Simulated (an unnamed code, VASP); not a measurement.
# HfN in two plane-wave programs, part 2 of 2

Wanted: the spread between two codes on one cell, functional and k mesh. The cell is taken from a series of runs on this material, whose earlier steps may have relaxed, scaled, displaced or heated it; both programs get it as it stands.

VASP 6.6.1 and the unnamed code.

So far: The structure; the unnamed code: zone-centre phonons, LDA.

## (3) VASP: zone-centre phonons, LDA

Level of this step: LDA; plane waves and PAW (N, Hf_pv) (VASP).

The same cell, functional (in two slightly different forms), mesh and smearing now go to VASP, with its own data sets.

Lines of VASP's logs that name or quote its potential files are left out.

INCAR

```
SYSTEM = HfN
PREC = Accurate
ENCUT = 600
EDIFF = 1E-08
NELM = 120
ISMEAR = 1
SIGMA = 0.2
LREAL = .FALSE.
ALGO = Normal
GGA = CA
NBANDS = 13
LASPH = .TRUE.
LORBIT = 11
LWAVE = .FALSE.
LCHARG = .FALSE.
ISIF = 2
IBRION = 8
GGA_COMPAT = .FALSE.
KPAR = 2
```

POSCAR

```
HfN
1.0
   -0.0167481595      2.2284767260      2.2358223650
    2.2284767260     -0.0167481595      2.2358223650
    2.2117285665      2.2117285665      0.0000000000
N Hf
1 1
Direct
    0.5000000000      0.5000000000      0.5000000000
    0.0000000000      0.0000000000      0.0000000000
```

KPOINTS

```
Automatic mesh
0
Gamma
16 16 16
0 0 0
```

The projector-augmented-wave data sets are N and Hf_pv (LDA family, release 64).

On the command line:

```console
$ mpirun -np 2 vasp_std
```

Numbers of over 12 decimals in the logs are rounded to 6 here.

Log:

```text
[banner, memory and clock lines left out]
running    2 mpi-ranks, on    1 nodes
 distrk:  each k-point on    1 cores,    2 groups
 distr:  one band on    1 cores,    1 groups

 POSCAR found type information on POSCAR N Hf
 POSCAR found :  2 types and       2 ions
 LDA part: xc-table for (Slater(with rela. corr.)+CA(PZ))
 , standard interpolation
 POSCAR, INCAR and KPOINTS ok, starting setup
 FFT: planning ... GRIDC
 FFT: planning ... GRID_SOFT
 FFT: planning ... GRID
 WAVECAR not read
 entering main loop
       N       E                     dE             d eps       ncg     rms          rms(c)
DAV:   1     0.401679374652E+02    0.40168E+02   -0.86992E+03 16178   0.122E+03
DAV:   2    -0.247616440525E+02   -0.64930E+02   -0.60896E+02 21063   0.252E+02
DAV:   3    -0.268449165219E+02   -0.20833E+01   -0.20704E+01 19521   0.358E+01
DAV:   4    -0.268541787109E+02   -0.92622E-02   -0.92581E-02 17934   0.278E+00
DAV:   5    -0.268542464232E+02   -0.67712E-04   -0.67711E-04 19416   0.201E-01    0.541E+01
DAV:   6    -0.240051865318E+02    0.28491E+01   -0.94744E+00 17576   0.239E+01    0.456E+01
DAV:   7    -0.239036047449E+02    0.10158E+00   -0.47833E-01 18166   0.567E+00    0.277E+01
DAV:   8    -0.238746279328E+02    0.28977E-01   -0.10204E-01 19286   0.281E+00    0.530E+00
DAV:   9    -0.238696793330E+02    0.49486E-02   -0.18245E-02 18491   0.105E+00    0.192E+00
DAV:  10    -0.238694082591E+02    0.27107E-03   -0.15027E-03 19241   0.356E-01    0.304E-01
DAV:  11    -0.238693738676E+02    0.34391E-04   -0.11304E-04 18527   0.104E-01    0.171E-02
DAV:  12    -0.238693740910E+02   -0.22333E-06   -0.69886E-06 20091   0.242E-02    0.293E-03
DAV:  13    -0.238693740642E+02    0.26733E-07   -0.85176E-08 18816   0.288E-03    0.564E-03
DAV:  14    -0.238693740617E+02    0.24877E-08   -0.10928E-08 12336   0.966E-04
   1 F= -.23869374E+02 E0= -.23869333E+02  d E =-.123801E-03
 Linear response reoptimize wavefunctions to high precision
DAV:   1    -0.238693740614E+02    0.32787E-09   -0.11503E-09 13526   0.336E-04
DAV:   2    -0.238693740614E+02    0.40927E-11   -0.15087E-10  8573   0.107E-04
 Linear response DOF=           4
 Linear response progress:
  Degree of freedom:   1/  4
       N       E                     dE             d eps       ncg     rms          rms(c)
RMM:   1    -0.229744776875E+00   -0.22974E+00    0.16639E-01 62190   0.299E+00
RMM:   2    -0.227862881704E+00    0.18819E-02   -0.38259E-03 45002   0.457E-01    0.659E-01
RMM:   3    -0.228753858480E+00   -0.89098E-03   -0.56935E-04 40299   0.149E-01    0.362E-01
RMM:   4    -0.230247017089E+00   -0.14932E-02   -0.46284E-04 40342   0.133E-01    0.484E-02
RMM:   5    -0.230207827055E+00    0.39190E-04   -0.13152E-05 48594   0.267E-02    0.186E-02
RMM:   6    -0.230174675767E+00    0.33151E-04   -0.69622E-07 49001   0.533E-03    0.123E-02
RMM:   7    -0.230166029195E+00    0.86466E-05   -0.90179E-08 49724   0.198E-03    0.559E-03
RMM:   8    -0.230166707416E+00   -0.67822E-06   -0.29141E-09 53846   0.369E-04    0.111E-03
RMM:   9    -0.230167989694E+00   -0.12823E-05   -0.18986E-09 51999   0.114E-04    0.104E-04
RMM:  10    -0.230167998802E+00   -0.91079E-08    0.82587E-09 55627   0.219E-05    0.820E-05
 first order change of Fermi-energy   0.15736E-03
 force on displaced ion       1 direction 1 : -13.213  -0.063   0.000
 Linear response progress:
  Degree of freedom:   2/  4
       N       E                     dE             d eps       ncg     rms          rms(c)
RMM:   1    -0.229288309822E+00   -0.22929E+00    0.16769E-01 34845   0.298E+00
RMM:   2    -0.227656778900E+00    0.16315E-02   -0.37379E-03 25409   0.452E-01    0.637E-01
RMM:   3    -0.228544357532E+00   -0.88758E-03   -0.56664E-04 22720   0.148E-01    0.350E-01
RMM:   4    -0.230026019175E+00   -0.14817E-02   -0.46034E-04 22612   0.133E-01    0.477E-02
RMM:   5    -0.229987473452E+00    0.38546E-04   -0.12966E-05 27326   0.264E-02    0.180E-02
RMM:   6    -0.229955222800E+00    0.32251E-04   -0.68039E-07 27285   0.521E-03    0.118E-02
RMM:   7    -0.229946760924E+00    0.84619E-05   -0.85610E-08 27758   0.192E-03    0.543E-03
RMM:   8    -0.229947535144E+00   -0.77422E-06   -0.29121E-09 29940   0.364E-04    0.955E-04
RMM:   9    -0.229948763249E+00   -0.12281E-05    0.23400E-09 28736   0.110E-04    0.117E-04
RMM:  10    -0.229948755406E+00    0.78437E-08    0.15989E-08 31192   0.213E-05    0.733E-05
 first order change of Fermi-energy   0.23698E-03
 force on displaced ion       1 direction 3 :   0.000   0.000 -12.680
 Linear response progress:
  Degree of freedom:   3/  4
       N       E                     dE             d eps       ncg     rms          rms(c)
RMM:   1    -0.206284723706E+00   -0.20628E+00    0.34803E+00 32904   0.113E+01
RMM:   2    -0.202645337249E+00    0.36394E-02   -0.26129E-02 43534   0.118E+00    0.653E-01
RMM:   3    -0.202140575291E+00    0.50476E-03   -0.66147E-04 52868   0.131E-01    0.346E-01
RMM:   4    -0.201664188514E+00    0.47639E-03   -0.72813E-05 57983   0.549E-02    0.150E-01
RMM:   5    -0.201409034682E+00    0.25515E-03   -0.13749E-05 61196   0.236E-02    0.163E-02
RMM:   6    -0.201424030494E+00   -0.14996E-04   -0.47314E-06 57295   0.101E-02    0.117E-02
RMM:   7    -0.201424594667E+00   -0.56417E-06    0.34731E-06 62559   0.215E-03    0.919E-03
RMM:   8    -0.201424370173E+00    0.22449E-06   -0.25824E-06 63829   0.655E-04    0.193E-03
RMM:   9    -0.201424242324E+00    0.12785E-06   -0.32607E-06 65591   0.243E-04    0.400E-04
RMM:  10    -0.201424347039E+00   -0.10472E-06   -0.21860E-06 65588   0.836E-05    0.100E-04
RMM:  11    -0.201424385907E+00   -0.38868E-07   -0.10467E-06 63797   0.357E-05    0.189E-05
RMM:  12    -0.201424389561E+00   -0.36535E-08   -0.54604E-07 62019   0.181E-05    0.202E-05
RMM:  13    -0.201424394718E+00   -0.51576E-08   -0.28792E-07 47994   0.959E-06    0.107E-05
RMM:  14    -0.201424396757E+00   -0.20381E-08   -0.14974E-07 43555   0.601E-06    0.817E-06
RMM:  15    -0.201424398274E+00   -0.15174E-08   -0.83694E-08 41841   0.422E-06    0.218E-07
 first order change of Fermi-energy   0.13223E-04
 force on displaced ion       2 direction 1 : -13.212  -0.062   0.000
 Linear response progress:
  Degree of freedom:   4/  4
       N       E                     dE             d eps       ncg     rms          rms(c)
RMM:   1    -0.206256102092E+00   -0.20626E+00    0.34638E+00 18854   0.113E+01
RMM:   2    -0.202964497649E+00    0.32916E-02   -0.25848E-02 24651   0.117E+00    0.633E-01
RMM:   3    -0.202475855476E+00    0.48864E-03   -0.64131E-04 29562   0.129E-01    0.334E-01
RMM:   4    -0.202014624227E+00    0.46123E-03   -0.68104E-05 32373   0.532E-02    0.147E-01
RMM:   5    -0.201760592431E+00    0.25403E-03   -0.12708E-05 33973   0.231E-02    0.156E-02
RMM:   6    -0.201774697074E+00   -0.14105E-04   -0.58686E-07 32033   0.971E-03    0.110E-02
RMM:   7    -0.201775463007E+00   -0.76593E-06    0.59785E-06 34765   0.208E-03    0.858E-03
RMM:   8    -0.201774990162E+00    0.47285E-06   -0.15284E-06 35571   0.633E-04    0.162E-03
RMM:   9    -0.201774868944E+00    0.12122E-06   -0.20791E-06 36493   0.230E-04    0.346E-04
RMM:  10    -0.201774981436E+00   -0.11249E-06   -0.17908E-06 36521   0.791E-05    0.477E-05
RMM:  11    -0.201775002813E+00   -0.21377E-07   -0.87117E-07 35432   0.342E-05    0.253E-05
RMM:  12    -0.201775006550E+00   -0.37367E-08   -0.45078E-07 33655   0.171E-05    0.183E-05
RMM:  13    -0.201775011125E+00   -0.45757E-08   -0.25018E-07 25330   0.897E-06    0.119E-05
RMM:  14    -0.201775013033E+00   -0.19074E-08   -0.13472E-07 23508   0.569E-06    0.704E-06
RMM:  15    -0.201775014655E+00   -0.16222E-08   -0.72024E-08 22414   0.397E-06    0.190E-06
 first order change of Fermi-energy  -0.12418E-03
 force on displaced ion       2 direction 3 :   0.000   0.000 -12.679
 Linear response finished
```

From OUTCAR (step 3):

```text
ion  position               nearest neighbor table
   1  0.500  0.500  0.500-   2 2.23   2 2.23   2 2.23   2 2.23   2 2.24   2 2.24
   2  0.000  0.000  0.000-   1 2.23   1 2.23   1 2.23   1 2.23   1 2.24   1 2.24

  LATTYP: Found a body centered orthorhombic cell.
 ALAT       =     3.1278565350
 B/A-ratio  =     1.0151448598
 C/A-ratio  =     1.4296195110

 Subroutine GETGRP returns: Found  8 space group operations
 (whereof  8 operations were pure point group operations)

The static configuration has the point symmetry D_2h.

 Found    621 irreducible k-points:

   k-points           NKPTS =    621   k-points in BZ     NKDIM =    621   number of bands    NBANDS=     13

   dimension x,y,z NGX =    28 NGY =   28 NGZ =   28
   dimension x,y,z NGXF=    56 NGYF=   56 NGZF=   56

   ENCUT  =  600.0 eV  44.10 Ry    6.64 a.u.   6.30  6.30  6.25*2*pi/ulx,y,z

   NELECT =      15.0000    total number of electrons

 k-points in reciprocal lattice and weights: Automatic mesh
   0.00000000  0.00000000  0.00000000       0.000
   0.06250000  0.00000000  0.00000000       0.001
   0.12500000  0.00000000  0.00000000       0.001
   0.18750000  0.00000000  0.00000000       0.001
   0.25000000  0.00000000  0.00000000       0.001
   0.31250000 -0.00000000  0.00000000       0.001
   0.37500000  0.00000000  0.00000000       0.001
   0.43750000  0.00000000  0.00000000       0.001
   0.50000000  0.00000000  0.00000000       0.000
[...]
0.25000000  0.25000000  0.50000000       0.000
  -0.25000000  0.25000000  0.50000000       0.000

 average (electrostatic) potential at core
       1 -60.9929       2 -34.4833

  Total        0.0928120      0.0928120     -0.1811525      0.2779392      0.0000000      0.0000000
  in kB        6.6966210      6.6966210    -13.0706100     20.0540158      0.0000000      0.0000000
  external PRESSURE =       0.1075440 kB  Pullay stress =       0.0000000 kB

  energy-cutoff  :      600.00
  volume of cell :       22.21
      direct lattice vectors                 reciprocal lattice vectors
    -0.016748159  2.228476726  2.235822365    -0.222694841  0.222694841  0.223631362
     2.228476726 -0.016748159  2.235822365     0.222694841 -0.222694841  0.223631362
     2.211728567  2.211728567  0.000000000     0.226067524  0.226067524 -0.223631362

 POSITION                                       TOTAL-FORCE (eV/Angst)
 -----------------------------------------------------------------------------------
      2.21173      2.21173      2.23582        -0.000000      0.000000     -0.000000
      0.00000      0.00000      0.00000         0.000000      0.000000      0.000000
 -----------------------------------------------------------------------------------
    total drift:                                0.000000      0.000000      0.000000

 Eigenvectors and eigenvalues of the dynamical matrix
 ----------------------------------------------------

   1 f  =   15.808917 THz    99.330354 2PiTHz  527.328703 cm-1    65.380397 meV
             X         Y         Z           dx          dy          dz
      2.211729  2.211729  2.235822     0.680909    0.680909   -0.000000
      0.000000  0.000000  0.000000    -0.190690   -0.190690    0.000000

   2 f  =   15.733485 THz    98.856401 2PiTHz  524.812565 cm-1    65.068436 meV
             X         Y         Z           dx          dy          dz
      2.211729  2.211729  2.235822    -0.680905    0.680905   -0.000000
      0.000000  0.000000  0.000000     0.190703   -0.190703    0.000000

   3 f  =   15.450016 THz    97.075316 2PiTHz  515.357076 cm-1    63.896105 meV
             X         Y         Z           dx          dy          dz
      2.211729  2.211729  2.235822     0.000000    0.000000    0.962949
      0.000000  0.000000  0.000000    -0.000000   -0.000000   -0.269684

   4 f/i=    0.000009 THz     0.000056 2PiTHz    0.000297 cm-1     0.000037 meV
             X         Y         Z           dx          dy          dz
      2.211729  2.211729  2.235822    -0.190703    0.190703   -0.000000
      0.000000  0.000000  0.000000    -0.680906    0.680905   -0.000000

   5 f/i=    0.000190 THz     0.001196 2PiTHz    0.006347 cm-1     0.000787 meV
             X         Y         Z           dx          dy          dz
      2.211729  2.211729  2.235822     0.000000   -0.000000   -0.269684
      0.000000  0.000000  0.000000     0.000000   -0.000000   -0.962949

   6 f/i=    0.000322 THz     0.002026 2PiTHz    0.010757 cm-1     0.001334 meV
             X         Y         Z           dx          dy          dz
      2.211729  2.211729  2.235822     0.190690    0.190690    0.000000
      0.000000  0.000000  0.000000     0.680909    0.680909    0.000000

 ELASTIC MODULI CONTR FROM IONIC RELAXATION (kBar)
 Direction    XX          YY          ZZ          XY          YZ          ZX
 --------------------------------------------------------------------------------
 XX           0.0000      0.0000      0.0000      0.0000      0.0000      0.0000
 YY           0.0000      0.0000      0.0000      0.0000      0.0000      0.0000
 ZZ           0.0000      0.0000      0.0000      0.0000      0.0000      0.0000
 XY           0.0000      0.0000      0.0000      0.0000      0.0000      0.0000
 YZ           0.0000      0.0000      0.0000      0.0000      0.0000      0.0000
 ZX           0.0000      0.0000      0.0000      0.0000      0.0000      0.0000
 --------------------------------------------------------------------------------
```

## (4) Differences

Known differences besides the potentials themselves: the two LDA forms differ slightly; the data sets hold 31 valence electrons in the unnamed code (on its PAW soft_1 files) and 15 in VASP; the cutoff is 420 eV in the unnamed code and 600 eV in VASP; VASP's log shows a relativistic correction to its local exchange, the unnamed code's none. Total energies have different zeros and are not compared.

Both answers:

| quantity | unnamed code | VASP | difference |
| --- | --- | --- | --- |
| optical mode 1 (cm⁻¹) | 511.6 | 515.4 | -0.72 % |
| optical mode 2 (cm⁻¹) | 521.0 | 524.8 | -0.73 % |
| optical mode 3 (cm⁻¹) | 524.0 | 527.3 | -0.63 % |

Modes are paired by rising frequency, not by their patterns, so a pair may set unlike modes beside each other; they are those without the splitting of longitudinal modes.

## (5) Summary of results

```
r.m.s. difference of the optical zone-centre modes, each program's sorted by frequency (zone-centre phonons, LDA) : 3.6 cm⁻¹
difference in optical mode 2 (zone-centre phonons, LDA)                                                           : -0.7 %
```

What this shows: The r.m.s. difference of the optical zone-centre modes, each program's sorted by frequency is 3.6 cm⁻¹ (zone-centre phonons, LDA). The data sets hold unlike numbers of valence electrons (31 in the unnamed code and 15 in VASP), so part of the differences may come from the potentials. Among the rows given in per cent, the largest difference of the zone-centre phonons, LDA pair is in optical mode 2, -0.7 %. How closely two codes agree says nothing of how well the functional describes the real material.

[Lines on the potential files, build, host, timing and source positions are cut from VASP's logs without a mark.]

[Logs are printed without paths, hosts, clocks, repeated set-up lines and the standing remarks that a program may print on its own settings, such as how far it seeks lower states.]

[Hosts, paths, dates, database ids (printed as entryN), source tags and the programs' standing remarks are cut or masked in the printed files.]

[VASP runs that did not converge can be left out without a line of their own.]
